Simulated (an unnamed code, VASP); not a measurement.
## LiNbO3 in two plane-wave programs

Aim: how closely do two programs agree when they are given the same cell, functional and k mesh? The cell is taken from a series of runs on this material, whose earlier steps may have relaxed, scaled, displaced or heated it; both programs get it as it stands.

Program: the unnamed code. Level of theory: plane waves, with VASP 6.6.1 beside it; HSE06. Results are calculated unless marked as measured.

## (1) Set-up

Symmetry: R3c, No. 161, trigonal system. The conventional cell has a = 5.152 Å, b = 5.152 Å, c = 13.869 Å, α = 90.00°, β = 90.00°, γ = 120.00°. Nearest to Li lie 6 O at 2.07 to 2.24 Å. Nearest to Nb lie 6 O at 1.88 to 2.13 Å. Nearest to O lie 2 Nb at 1.88 to 2.13 Å and 2 Li at 2.07 to 2.24 Å. Farther neighbours and most contacts between anions are not listed.

## (2) the unnamed code: single point, HSE06

The unnamed code runs on its PAW soft_1 files.

With cell and atoms fixed, the geometry can't cause a difference; cores, projectors, grids and the points listed under the comparison can.

input.yaml reads:

```yaml
crystal:
  lattice:
    - [2.5758, 1.48713882, 4.623]
    - [-2.5758, 1.48713882, 4.623]
    - [0.0, -2.97427765, 4.623]
  atoms:
    - { symbol: Li, position: [0.7185, 0.7185, 0.7185] }
    - { symbol: Li, position: [0.2185, 0.2185, 0.2185] }
    - { symbol: Nb, position: [0.999945, 0.999945, 0.999945] }
    - { symbol: Nb, position: [0.499945, 0.499945, 0.499945] }
    - { symbol: O, position: [0.28041, 0.64164, 0.88769] }
    - { symbol: O, position: [0.64164, 0.88769, 0.28041] }
    - { symbol: O, position: [0.88769, 0.28041, 0.64164] }
    - { symbol: O, position: [0.38769, 0.14164, 0.78041] }
    - { symbol: O, position: [0.78041, 0.38769, 0.14164] }
    - { symbol: O, position: [0.14164, 0.78041, 0.38769] }
kpoints:
  mp_grid: { grid: [4, 4, 4] }
  band_path:
    path:
      - [[0.0, 0.0, 0.0], [0.5, 0.5, 0.5], [0.76434685, 0.23565315, 0.5]]
      - [[0.5, -0.23565315, 0.23565315], [0.5, 0.0, 0.0], [0.0, 0.0, 0.0], [0.36782657, -0.36782657, 0.0]]
      - [[0.63217343, 0.0, 0.36782657], [0.5, 0.0, 0.5], [0.0, 0.0, 0.0]]
    npoints: 10
hamiltonian:
  xc: hse06
  pseudopotentials: { kind: paw, paw: { folder: soft_1 } }
scf:
  occupations: { method: fixed }
  n_extra_bands: 7
output:
  eigenvalues: true
```

Started as:

```console
$ dft run input.yaml --threads 3 --pin off --max-ram 92160MiB --backend cuda --events-out ev --progress --plain --runs-dir out --devices 1 --max-vram 13GiB
```

Numbers of over 12 decimals in the logs are rounded to 6 here.

Log:

```text
scf.n_extra_bands = 7 over 34 filled bands (N_el = 68.0): the run solves 41 bands
GPUs: using 1 of 1 available (devices: 1).
Engine: dft, x86_64-unknown-linux-gnu
Pseudopotentials: kind: paw
Pseudopotential: Li, paw, valence charge 3, recommended cutoff 420 eV (normal), soft_1/Li.paw
Pseudopotential: Nb, paw, valence charge 13, recommended cutoff 420 eV (normal), soft_1/Nb.paw
Pseudopotential: O, paw, valence charge 6, recommended cutoff 420 eV (normal), soft_1/O.paw
Functional definition: HSE06
  parameter a = 0.25
  parameter omega = 0.11/bohr
  exchange = pbe_x - a*pbe_x_sr(omega) + a*exact_x_sr(omega)
  correlation = pbe_c
davidson cushion auto → on  (no smearing: the cushion is to keep the highest requested band from converging to the state above it; pin scf.eigensolver.cushion to override)
device memory: the entry about to start is reckoned to put 2.3 GiB on a device that reports 68.2 GiB free (of which the cap on the GPU budget leaves the run 13.0 GiB)
GPU FFT provider: cuFFT
GPU libraries: cuBLAS 13.8.2, cuFFT 12.4.0, cuSOLVER 12.3.4
Crystal: 10 atoms, lattice volume = 106.252 Å³
Basis set: ecut = 420 eV, 2091 PW (Γ)
Bands: 41, of which v1, the nominal top of the filled ones, is band 34 counted from 1 (33 counted from 0)
Symmetry: 6 space group operations
Space group: R3c (ITA 161), of the structure as read, at distance tolerance 4.7e-5 Å
k-points: 13 of 64 (time reversal used)
Non-local potential: Li, projectors of the file, l = 0: 3, l = 1: 2, l = 2: 1
Non-local potential: Nb, projectors of the file, l = 0: 3, l = 1: 2, l = 2: 2, l = 3: 1
Non-local potential: O, projectors of the file, l = 0: 2, l = 1: 2, l = 2: 1
PAW form: soft (Blöchl's): semilocal exchange-correlation on the pseudo side does not see the compensation charge
PAW frozen core: Nb, regenerated for the run's functional, and the local potential with it (the file was generated under x = pbe(κ = 0.804, μ = 0.219515), c = pbe(β = 0.066725))
PAW frozen core: O, regenerated for the run's functional, and the local potential with it (the file was generated under x = pbe(κ = 0.804, μ = 0.219515), c = pbe(β = 0.066725))
PAW one-centre angular grid: Li, 110 points (default); XC on 160 Gauss nodes
PAW one-centre angular grid: Nb, 590 points (default); XC on 64 Gauss nodes
PAW one-centre angular grid: O, 110 points (default); XC on 96 Gauss nodes
Initial density: superposition of atomic densities (chi_scale 0.1, normalization cell, long waves kept (reshape's long-wave potential 0.00 eV rms))
Initial wavefunctions: pseudopotential atomic-orbital guess
GPU buffer pool allocated for 64000 grid points (all kernels)
GPU transforms: local potential and band sums: pruned to the plane-wave sphere, on 40×40×40
Functional: x = pbe(κ = 0.804, μ = 0.219515), c = pbe(β = 0.066725), warm-up for x = pbe(κ = 0.804, μ = 0.219515) + 0.25 (exact − pbe) at short range (hse, ω = 0.207870 Å⁻¹), c = pbe(β = 0.066725); HSE06 as pw.x's `hse` composes it (authors' and Libxc's form: `xc: wpbeh`)
SCF iter   1: F=—  HF=-12931.164304 eV  |F-HF|=—  |Δ(HF+E_count)|=         —  Δρ=9.52e-2  dr2=1.01e1  ethr=1.00e-1  ⟨swp⟩=3.8  Hψ=1640  notcnv=0
preconditioner: auto → none  [insulator: Δε(μ)=5.012 eV  Ē_g=11.682 eV  n_scr=26 (ndim 8)  ℏωp=25.0 eV  f_vac=0.000]
SCF iter   2: F=—  HF=-12931.488477 eV  |F-HF|=—  |Δ(HF+E_count)|=   3.24e-1  Δρ=1.07e-1  dr2=1.11e1  ethr=1.48e-2  ⟨swp⟩=3.9  Hψ=1560  notcnv=0  defer=1
iter 3 solved again at ethr=7.27e-4 eV; its pass at ethr=1.48e-2 eV (dr2=4.94e-1 eV) is discarded
SCF iter   3: F=—  HF=-12929.509275 eV  |F-HF|=—  |Δ(HF+E_count)|=    1.98e0  Δρ=2.73e-2  dr2=5.45e-1  ethr=7.27e-4  ⟨swp⟩=3.0  Hψ=2614  notcnv=0
SCF iter   4: F=—  HF=-12929.541010 eV  |F-HF|=—  |Δ(HF+E_count)|=   3.17e-2  Δρ=4.72e-3  dr2=2.69e-2  ethr=7.27e-4  ⟨swp⟩=3.0  Hψ=1263  notcnv=0
SCF iter   5: F=—  HF=-12929.541612 eV  |F-HF|=—  |Δ(HF+E_count)|=   6.02e-4  Δρ=1.98e-3  dr2=5.13e-3  ethr=3.95e-5  ⟨swp⟩=3.0  Hψ=1276  notcnv=0
SCF iter   6: F=-12929.540819 eV  HF=-12929.541170 eV  |F-HF|=3.51e-4  |Δ(HF+E_count)|=   4.42e-4  Δρ=5.35e-4  dr2=4.45e-4  ethr=7.55e-6  ⟨swp⟩=3.0  Hψ=1355  notcnv=0
SCF 1 stopped early in 6 iterations: F = -12929.540819 eV  dr2 = 4.45e-4
  greatest PAW one-centre occupation: 1.000 electrons in one spin orbital (limit 2), on the Li atom at site 1 (counted from 0), in its partial waves of l = 0
device memory: the entry about to start is reckoned to put 3.0 GiB on a device that reports 68.0 GiB free (of which the cap on the GPU budget leaves the run 13.0 GiB)
GPU FFT provider: cuFFT
GPU libraries: cuBLAS 13.8.2, cuFFT 12.4.0, cuSOLVER 12.3.4
Initial density: handed on by an earlier stage of this run
Initial wavefunctions: those handed on with the density
GPU buffer pool allocated for 64000 grid points (all kernels)
GPU transforms: local potential and band sums: pruned to the plane-wave sphere, on 40×40×40
Functional: x = pbe(κ = 0.804, μ = 0.219515) + 0.25 (exact − pbe) at short range (hse, ω = 0.207870 Å⁻¹), c = pbe(β = 0.066725); HSE06 as pw.x's `hse` composes it (authors' and Libxc's form: `xc: wpbeh`)
Exchange kernel: α = 0.2500, screened, ω = 0.2079 Å⁻¹, Wigner–Seitz truncation, v(0) = 1045.3872 eV·Å³, q-mesh 4×4×4, nearest image of the exchange supercell L = 20.61 Å, pair-density grid 24×24×24, without the augmentation charges, whose exchange is taken in its separable form by FFT convolution over the k-point mesh (sized by the pseudopotential files, 30×32×32 at the most), smooth part of the exact exchange by density-matrix convolution in up to 2.83 GiB of GPU memory as planned if the GPU has room (build and FFT work areas not counted)
Frozen-core exchange: fock
SCF iter   1: F=—  HF=-12932.818627 eV  |F-HF|=—  |Δ(HF+E_count)|=         —  Δρ=1.85e-2  dr2=6.40e-1  ethr=6.55e-6  ⟨swp⟩=6.2  Hψ=2553  notcnv=0
preconditioner: auto → none  [insulator: Δε(μ)=5.535 eV  Ē_g=13.077 eV  n_scr=26 (ndim 8)  ℏωp=25.0 eV  f_vac=0.020]
SCF iter   2: F=—  HF=-12932.643987 eV  |F-HF|=—  |Δ(HF+E_count)|=   1.75e-1  Δρ=4.11e-3  dr2=2.92e-2  ethr=6.55e-6  ⟨swp⟩=5.0  Hψ=2218  notcnv=0
SCF iter   3: F=—  HF=-12932.674226 eV  |F-HF|=—  |Δ(HF+E_count)|=   3.02e-2  Δρ=2.30e-3  dr2=8.42e-3  ethr=6.55e-6  ⟨swp⟩=4.0  Hψ=1726  notcnv=0
SCF iter   4: F=—  HF=-12932.672035 eV  |F-HF|=—  |Δ(HF+E_count)|=   2.19e-3  Δρ=3.43e-4  dr2=1.14e-4  ethr=6.55e-6  ⟨swp⟩=3.0  Hψ=1317  notcnv=0
SCF iter   5: F=—  HF=-12932.672810 eV  |F-HF|=—  |Δ(HF+E_count)|=   7.75e-4  Δρ=5.68e-4  dr2=3.43e-4  ethr=7.92e-8  ⟨swp⟩=4.3  Hψ=2135  notcnv=0
SCF iter   6: F=-12932.672706 eV  HF=-12932.672726 eV  |F-HF|=1.97e-5  |Δ(HF+E_count)|=   8.41e-5  Δρ=1.23e-4  dr2=2.29e-5  ethr=7.92e-8  ⟨swp⟩=3.7  Hψ=1691  notcnv=0
SCF 2 stopped early in 6 iterations: F = -12932.672706 eV  dr2 = 2.29e-5
  greatest PAW one-centre occupation: 1.000 electrons in one spin orbital (limit 2), on the Nb atom at site 3 (counted from 0), in its partial waves of l = 0
hybrid outer 1: dexx = +4.023e-2 eV, tail = 1.02e-4 eV
GPU FFT provider: cuFFT
GPU libraries: cuBLAS 13.8.2, cuFFT 12.4.0, cuSOLVER 12.3.4
GPU buffer pool allocated for 64000 grid points (all kernels)
GPU transforms: local potential and band sums: pruned to the plane-wave sphere, on 40×40×40
Exchange kernel: α = 0.2500, screened, ω = 0.2079 Å⁻¹, Wigner–Seitz truncation, v(0) = 1045.3872 eV·Å³, q-mesh 4×4×4, nearest image of the exchange supercell L = 20.61 Å, pair-density grid 24×24×24, without the augmentation charges, whose exchange is taken in its separable form by FFT convolution over the k-point mesh (sized by the pseudopotential files, 30×32×32 at the most), smooth part of the exact exchange by density-matrix convolution in up to 2.83 GiB of GPU memory as planned if the GPU has room (build and FFT work areas not counted)
Frozen-core exchange: fock
SCF iter   1: F=—  HF=-12932.672285 eV  |F-HF|=—  |Δ(HF+E_count)|=         —  Δρ=8.61e-5  dr2=5.86e-6  ethr=7.53e-7  ⟨swp⟩=2.2  Hψ=1188  notcnv=0
preconditioner: auto → none  [insulator: Δε(μ)=5.066 eV  Ē_g=12.692 eV  n_scr=26 (ndim 8)  ℏωp=25.0 eV  f_vac=0.022]
iter 2 solved again at ethr=6.59e-10 eV; its pass at ethr=7.89e-9 eV (dr2=4.48e-7 eV) is discarded
SCF iter   2: F=—  HF=-12932.672285 eV  |F-HF|=—  |Δ(HF+E_count)|=   4.52e-7  Δρ=2.23e-5  dr2=5.72e-7  ethr=6.59e-10  ⟨swp⟩=2.0  Hψ=2889  notcnv=0
SCF iter   3: F=—  HF=-12932.672287 eV  |F-HF|=—  |Δ(HF+E_count)|=   1.86e-6  Δρ=3.27e-5  dr2=1.54e-6  ethr=6.55e-10  ⟨swp⟩=4.6  Hψ=1793  notcnv=0
SCF iter   4: F=-12932.672287 eV  HF=-12932.672287 eV  |F-HF|=3.02e-8  |Δ(HF+E_count)|=   4.11e-7  Δρ=4.60e-6  dr2=4.11e-8  ethr=6.55e-10  ⟨swp⟩=3.2  Hψ=1492  notcnv=0
SCF 3 converged in 4 iterations: F = -12932.672287 eV  dr2 = 4.11e-8
hybrid outer 2: dexx = +1.628e-6 eV, tail = 9.81e-8 eV, Δε = 4.58e-3 eV (about 1.68e-4 eV left of the loop's levels)
device memory: the entry about to start is reckoned to put 1.0 GiB on a device that reports 72.8 GiB free (of which the cap on the GPU budget leaves the run 13.0 GiB)
NSCF: frozen V_eff on 73 k-points
hybrid SCF converged: 2 outer / 10 inner (+6 warm-up), last move |dexx| = 1.63e-6 eV, tail = 9.81e-8 eV
Stability not checked: this state was not tested for a lower state beside it, because the functional holds exact exchange (a hybrid, or Hartree-Fock), whose exchange loop this test does not read (fock_operator; see scf.lower_state_search)
Free energy (F): -12932.672287 eV
Frozen-core exchange: fock
Harris-Foulkes:  -12932.672287 eV  (|F-HF|=3.02e-8)
Internal energy: -12932.672287 eV  (E = F + TS)
E sigma→0 (E₀):  -12932.672287 eV
Fermi energy:    6.124781 eV
--- Per-component energies (eV) ---
  E_band       = -670.844146
  E_kinetic    = 1798.021524
  E_local      = -4184.651036  (includes V_loc(G=0)·N_el)
  E_nonlocal   = 440.290777
  E_hartree    = 1458.080931
  E_xc         = -628.032858
  E_vxc        = -777.347756  (∫ρ·V_xc dr)
  E_exx        = -212.158379  (= α·E_x^exact, valence–valence)
  E_paw        = -7129.319012  (= ΣΔE_a)
  E_vpaw       = -439.011742  (= ΣTr[D̂ρ^β])
  E_aug_tail   = 0.005207  (compensation charges beyond the density's cutoff)
  E_ewald      = -4473.914330
  E_core_change = -0.995110  (= ΣΔE_core)
  E_smearing   = -0.000000  (= −TS)
  E_closure    = -0.000000  (closes the sum)
  Σ components = -12932.672287   (vs F -12932.672287, Δ=1.82e-12)
--- Band table (eV; the first three rows and the last of 13) ---
  k-point 0: bands = [... 30 lower, 5.3912, 5.5835, 6.1248, 6.1248, 11.1919, 11.1919, 11.6948, 12.9175, ... 3 higher]
  k-point 1: bands = [... 30 lower, 5.6132, 5.6846, 5.9099, 6.0373, 11.2461, 11.3701, 11.8487, 12.6389, ... 3 higher]
  k-point 2: bands = [... 30 lower, 5.8053, 5.8053, 5.8794, 5.8794, 11.5281, 11.5281, 12.4272, 12.4272, ... 3 higher]
  k-point 12: bands = [... 30 lower, 5.7785, 5.7785, 5.7785, 5.7785, 12.3614, 12.3614, 12.5671, 12.5671, ... 3 higher]
```

Elapsed: 2.1 min, on 1 × NVIDIA H100 80GB HBM3 (shared by up to 6 runs) with 3 threads of AMD EPYC 7R13 (Zen 3), shared host; peak memory 1.5 GiB.

[end of part 1 of 2]

[Lines on the potential files, build, host, timing and source positions are cut from VASP's logs without a mark.]

[Logs are printed without paths, hosts, clocks, repeated set-up lines and the standing remarks that a program may print on its own settings, such as how far it seeks lower states.]

[Hosts, paths, dates, database ids (printed as entryN), source tags and the programs' standing remarks are cut or masked in the printed files.]

[VASP runs that did not converge can be left out without a line of their own.]
